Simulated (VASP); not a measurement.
# LaTl3 (P1) in VASP: notebook

The runs below take LaTl3 through single point, with PBEsol.

Everything below comes from runs of VASP 6.6.1. Logs are shortened: lines on timing, memory, paths and dates and some standing lists are left out, and cuts for length are marked.

## Step 1: The cell of the first run

The typed cell holds 4 atoms: a = 4.799 Å, b = 4.799 Å, c = 4.799 Å, α = 90.00°, β = 90.00°, γ = 90.00°.

## Step 2: Single point, PBEsol

Contents of INCAR:

```
ALGO = Normal ; EDIFF = 1E-6
ENCUT = 520 ; GGA = PS
ISIF = 2 ; ISMEAR = 1
LASPH = True ; LCHARG = True
LELF = True ; LREAL = False
LVHAR = True ; LWAVE = False
NBANDS = 33 ; NELM = 80
PREC = Accurate ; SIGMA = 0.1
```

Contents of KPOINTS:

```
k-points
0
Gamma
  4 4 4
```

Contents of POSCAR:

```
LaTl3
1.0
    4.7990000000      0.0000000000      0.0000000000
    0.0000000000      4.7990000000      0.0000000000
    0.0000000000      0.0000000000      4.7990000000
La Tl
1 3
Direct
    0.0133361505     -0.0117584291      0.0056012682
   -0.0056785164      0.4963661952      0.5121758780
    0.5082549438      0.0126432713      0.5021651363
    0.5046412582      0.5000638999      0.0263556781
```

Potentials or basis: VASP PAW PBE potentials, release 64 (La, Tl_d).

Run with:

```console
$ cat potpaw_PBE.64/La/POTCAR potpaw_PBE.64/Tl_d/POTCAR > POTCAR
$ mpirun -np 1 vasp_std > vasp.out
```

OUTCAR:

```text
EDIFF = 1E-6
   ENCUT = 520
   GGA = PS
   ISIF = 2
   ISMEAR = 1
   LASPH = True
   LREAL = False
   NELM = 80
   PREC = Accurate

 ion  position               nearest neighbor table
   1  0.013  0.988  0.006-   4 3.33   2 3.34   3 3.37   4 3.38   2 3.39   3 3.39   2 3.40   3 3.40
                             4 3.41   3 3.42   2 3.44   4 3.46
   2  0.994  0.496  0.512-   3 3.29   4 3.31   1 3.34   4 3.38   3 3.39   1 3.39   1 3.40   3 3.40
                             4 3.41   1 3.44   4 3.48   3 3.50
   3  0.508  0.013  0.502-   4 3.27   2 3.29   4 3.36   1 3.37   2 3.39   1 3.39   1 3.40   2 3.40
                             1 3.42   4 3.44   2 3.50   4 3.52
   4  0.505  0.500  0.026-   3 3.27   2 3.31   1 3.33   3 3.36   2 3.38   1 3.38   1 3.41   2 3.41
                             3 3.44   1 3.46   2 3.48   3 3.52

  LATTYP: Found a simple cubic cell.
 ALAT       =     4.7990000000

  Lattice vectors:

 A1 = (   4.7990000000,   0.0000000000,   0.0000000000)
 A2 = (   0.0000000000,   4.7990000000,   0.0000000000)
 A3 = (   0.0000000000,   0.0000000000,   4.7990000000)

Analysis of symmetry for initial positions (statically):
=====================================================================
 Subroutine PRICEL returns:
 Original cell was already a primitive cell.

 Routine SETGRP: Setting up the symmetry group for a
 simple cubic supercell.

 Subroutine GETGRP returns: Found  1 space group operations
 (whereof  1 operations were pure point group operations)
 out of a pool of 48 trial point group operations.

The static configuration has the point symmetry C_1 .

Analysis of symmetry for dynamics (positions and initial velocities):
=====================================================================
 Subroutine PRICEL returns:
 Original cell was already a primitive cell.

 Routine SETGRP: Setting up the symmetry group for a
 simple cubic supercell.

 Subroutine GETGRP returns: Found  1 space group operations
 (whereof  1 operations were pure point group operations)
 out of a pool of 48 trial point group operations.

The dynamic configuration has the point symmetry C_1 .

 Subroutine INISYM returns: Found  1 space group operations
 (whereof  1 operations are pure point group operations),
 and found     1 'primitive' translations

----------------------------------------------------------------------------------------

                                     Primitive cell

  volume of cell :     110.5229
[... 87 lines left out ...]
   ISPIN  =      1    spin polarized calculation?
   LNONCOLLINEAR =      F non collinear calculations
   LSORBIT =      F    spin-orbit coupling
   LASPH  =      T    aspherical Exc in radial PAW
   ENCUT  =  520.0 eV  38.22 Ry    6.18 a.u.   8.92  8.92  8.92*2*pi/ulx,y,z
   NELM   =     80;   NELMIN=  2; NELMDL= -5     # of ELM steps
   EDIFF  = 0.1E-05   stopping-criterion for ELM
   LREAL  =      F    real-space projection
   EDIFFG = 0.1E-04   stopping-criterion for IOM
   NSW    =      0    number of steps for IOM
   IBRION =     -1    ionic relax: 0-MD 1-quasi-New 2-CG
   NFREE  =      0    steps in history (QN), initial steepest desc. (CG)
   ISIF   =      2    stress and relaxation
   ISYM   =      2    0-nonsym 1-usesym 2-fastsym
   POTIM  = 0.5000    time-step for ionic-motion
   TEBEG  =    0.0;   TEEND  =   0.0 temperature during run
   PSTRESS=    0.0 pullay stress
   NELECT =      50.0000    total number of electrons
   NUPDOWN=      -1.0000    fix difference up-down
   EMIN   =  10.00;   EMAX   =-10.00  energy-range for DOS
   EFERMI =   0.00;   METHOD = LEGACY
   ISMEAR =     1;   SIGMA  =   0.10  broadening in eV -4-tet -1-fermi 0-gaus
   EFERMI_NEDOS =   21; number of points for ismear=-14 and -15
   IALGO  =     38    algorithm
   IMIX   =      4    mixing-type and parameters
     AMIX     =   0.40;   BMIX     =  1.00
     AMIX_MAG =   1.60;   BMIX_MAG =  1.00
  volume/ion in A,a.u.               =      27.63       186.46
  Fermi-wavevector in a.u.,A,eV,Ry     =   1.256746  2.374905 21.489175  1.579410
  Thomas-Fermi vector in A             =   2.390439
   LORBIT       =      0    0 simple, 1 ext, 2 COOP (PROOUT), +10 PAW based schemes
   GGA     = PS    functional components
   LHFCALC =     F    Hartree Fock is set to
   AEXX    =    0.0000 exact exchange contribution
   IVDW    =     0    specifies the selected vdW correction
   LEPSILON=     F    determine dielectric tensor
   LRPA    =     F    only Hartree local field effects (RPA)
 non-spin polarized calculation
 Methfessel and Paxton  Order N= 1 SIGMA  =   0.10
  energy-cutoff  :      520.00
  volume of cell :      110.52
 maximum number of plane-waves:      3016
   NGX = 17   NGY = 17   NGZ = 17

 number of electron      50.0000004 magnetization

 Free energy of the ion-electron system (eV)
  ---------------------------------------------------
  ext. energy  EPLUGINS =         0.00000000
  ---------------------------------------------------
  free energy    TOTEN  =       -14.91080316 eV

  energy without entropy =      -14.90906089  energy(sigma->0) =      -14.91022240

 E-fermi :   7.9482     XC(G=0): -10.6736

 val. band max:        7.8640091379   @ k =   0.0000   0.2500   0.0000
 cond. band min:       7.9506185209   @ k =   0.2500   0.0000   0.5000
 fundamental gap:      0.0866093829
 Fermi energy:         7.9481887717

 k-point     1 :       0.0000    0.0000    0.0000
  band No.  band energies     occupation
      1     -25.0013      2.00000
      2      -8.7388      2.00000
      3      -8.7376      2.00000
      4      -8.7358      2.00000
      5      -3.9655      2.00000
      6      -3.9592      2.00000
[... 853 lines left out ...]
     32       9.7908     -0.00000
     33       9.9702      0.00000

 [... further k-points ...]
[... 5 lines left out ...]
  --------------------------------------------------------------------------------------
  -------------------------------------------------------------------------------------
  Total        0.0648139      0.0933557      0.0477274      0.0169690     -0.0384001      0.0599411
  in kB        0.9395649      1.3533164      0.6918730      0.2459890     -0.5566603      0.8689265
  external PRESSURE =       0.9949181 kB  Pullay stress =       0.0000000 kB

 VOLUME and BASIS-vectors are now :
 -----------------------------------------------------------------------------
  energy-cutoff  :      520.00
  volume of cell :      110.52
      direct lattice vectors                 reciprocal lattice vectors
     4.799000000  0.000000000  0.000000000     0.208376745  0.000000000  0.000000000
     0.000000000  4.799000000  0.000000000     0.000000000  0.208376745  0.000000000
     0.000000000  0.000000000  4.799000000     0.000000000  0.000000000  0.208376745

 POSITION                                       TOTAL-FORCE (eV/Angst)
 -----------------------------------------------------------------------------------
      0.06400      4.74257      0.02688        -0.143606      0.211483      0.015961
      4.77175      2.38206      2.45793         0.118972     -0.006779      0.012628
      2.43912      0.06068      2.40989        -0.016045     -0.142315      0.167444
      2.42177      2.39981      0.12648         0.040680     -0.062390     -0.196033
 -----------------------------------------------------------------------------------
    total drift:                               -0.000102      0.000656      0.000249

  FREE ENERGIE OF THE ION-ELECTRON SYSTEM (eV)
  ---------------------------------------------------
  free  energy   TOTEN  =       -14.9108031556 eV

  energy  without entropy=      -14.9090608950  energy(sigma->0) =      -14.91022240
```

Run time: 3.4 min. Hardware: 1 thread of Oxide Virtual Turin-like, shared host; peak memory 0.25 GiB.

Results:

```
Free energy            : -14.9108 eV
Pressure               : 0.1 GPa
Largest force          : 0.256 eV/Å
Band gap on the k mesh : zero (bands 25 and 26 overlap by 1.43 eV)
```

Forces on the atoms (eV/Å):
```
La  -0.144  0.211  0.016
Tl   0.119 -0.007  0.013
Tl  -0.016 -0.142  0.167
Tl   0.041 -0.062 -0.196
```

Stress tensor (GPa, compression positive):
```
 0.09  0.02  0.09
 0.02  0.14 -0.06
 0.09 -0.06  0.07
```

Caveat: the PAW data sets were made with another functional, which shifts forces and pressure a little; spin-orbit coupling is left out, which moves the levels of the heavy elements.

## Step 3: Single point, PBEsol

Contents of INCAR:

```
PREC = Accurate ; ENCUT = 520
EDIFF = 1E-6 ; ISMEAR = 1
SIGMA = 0.1 ; LREAL = F
LASPH = T ; NELM = 100
ALGO = Normal ; ISIF = 2
LWAVE = F ; LCHARG = F
GGA = PS ; NBANDS = 33
```

Contents of KPOINTS:

```
regular mesh
0
Gamma
  4 4 4
```

Contents of POSCAR:

```
LaTl3
1.0
    4.7990000000      0.0000000000      0.0000000000
    0.0000000000      4.7990000000      0.0000000000
    0.0000000000      0.0000000000      4.7990000000
La Tl
1 3
Direct
    0.0132619125     -0.0116489524      0.0056082066
   -0.0056176318      0.4963621529      0.5121827697
    0.5082467982      0.0125706020      0.5022525186
    0.5046627572      0.5000311348      0.0262544656
```

Potentials or basis: VASP PAW PBE potentials, release 64 (La, Tl_d).

Run with:

```console
$ cat potpaw_PBE.64/La/POTCAR potpaw_PBE.64/Tl_d/POTCAR > POTCAR
$ mpirun -np 1 vasp_std > vasp.out
```

It took 3.9 min on 1 thread of Oxide Virtual Turin-like, shared host; peak memory 0.25 GiB.

Results (log left out):

* Free energy: -14.9112 eV
* Pressure: 0.1 GPa
* Largest force: 0.253 eV/Å
* Band gap on the k mesh: zero (bands 25 and 26 overlap by 1.43 eV)

Forces on the atoms (eV/Å):
```
La  -0.142  0.209  0.017
Tl   0.118 -0.006  0.012
Tl  -0.016 -0.142  0.165
Tl   0.040 -0.061 -0.194
```

Stress tensor (GPa, compression positive):
```
 0.09  0.02  0.09
 0.02  0.13 -0.06
 0.09 -0.06  0.07
```

Levels at points of the mesh, in eV from the Fermi level:
```tsv
k point	band 21	band 22	band 23	band 24	band 25	band 26	band 27	band 28	band 29	band 30
(0.00, 0.00, 0.00)	-4.23	-4.21	-1.11	-1.10	-1.09	1.31	1.32	1.33	1.79	2.05
(0.50, 0.00, 0.00)	-7.29	-3.72	-1.36	-1.35	-0.95	1.12	1.16	1.53	1.62	1.80
(0.00, 0.50, 0.00)	-7.28	-3.72	-1.36	-1.36	-0.96	1.14	1.16	1.51	1.62	1.80
(0.00, 0.00, 0.50)	-7.26	-3.72	-1.36	-1.35	-0.96	1.12	1.16	1.54	1.61	1.80
(0.50, 0.50, 0.00)	-6.05	-6.03	-3.11	-0.41	-0.40	0.91	1.34	1.34	1.41	1.79
(0.00, 0.50, 0.50)	-6.05	-6.02	-3.10	-0.41	-0.40	0.92	1.33	1.34	1.40	1.79
(0.50, 0.00, 0.50)	-6.05	-6.00	-3.11	-0.42	-0.41	0.92	1.34	1.34	1.41	1.79
(0.50, 0.50, 0.50)	-6.00	-6.00	-3.24	-1.43	-1.42	-1.42	1.74	1.74	1.74	1.80
```

Caveat: the PAW data sets were made with another functional, which shifts forces and pressure a little; spin-orbit coupling is left out, which moves the levels of the heavy elements.

The gap in the log of VASP goes by the Fermi energy; the results here count the filled bands.